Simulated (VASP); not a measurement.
Input:

```xyz
1
Lattice="-1.7141 1.7141 1.7141 1.7141 -1.7141 1.7141 1.7141 1.7141 -1.7141" Properties=species:S:1:pos:R:3 pbc="T T T"
Li     0.0000     0.0000     0.0000
```

Computed with PBE GGA, VASP's PBE PAW potentials (set 64) (plane waves; VASP 6.6.1). Settings: 650 eV cut-off, 13×13×13 Γ-centred mesh, first-order Methfessel-Paxton smearing of 0.10 eV, potentials Li_sv.

Finite-difference elastic constants of metals are sensitive to mesh and smearing. Only this one mesh and smearing were run, and in soft Li the small difference C11 − C12, and with it the Hill shear modulus, can be well off.

Problem. Give the elastic stiffness tensor with the ions relaxed (GPa, in the frame of the cell).

Solution. 
|  | xx | yy | zz | yz | xz | xy |
|---|---|---|---|---|---|---|
| xx | 17.5 | 11.7 | 11.7 | 0.0 | 0.0 | 0.0 |
| yy | 11.7 | 17.5 | 11.7 | 0.0 | 0.0 | 0.0 |
| zz | 11.7 | 11.7 | 17.5 | 0.0 | 0.0 | 0.0 |
| yz | 0.0 | 0.0 | 0.0 | 11.8 | 0.0 | 0.0 |
| xz | 0.0 | 0.0 | 0.0 | 0.0 | 11.8 | 0.0 |
| xy | 0.0 | 0.0 | 0.0 | 0.0 | 0.0 | 11.8 |

Problem. Estimate the Hill bulk modulus, Hill shear modulus, Young's modulus, Poisson's ratio.

Solution. 
```
Property              Result
------------------  --------
Hill bulk modulus   13.6 GPa
Hill shear modulus   6.8 GPa
Young's modulus     17.4 GPa
Poisson's ratio        0.287
```

Measured: C11 14.7 GPa (computed value off by +19.1 %), as given by arXiv:1601.06701. The calculation is for a static lattice, while the measured C11 holds thermal and zero-point effects, which are part of the difference. Errors from the mesh and smearing may be another part, so the miss can't be laid to PBE alone.

The compound is Li in the bcc structure. It was relaxed first, which changed the volume by -5 %.
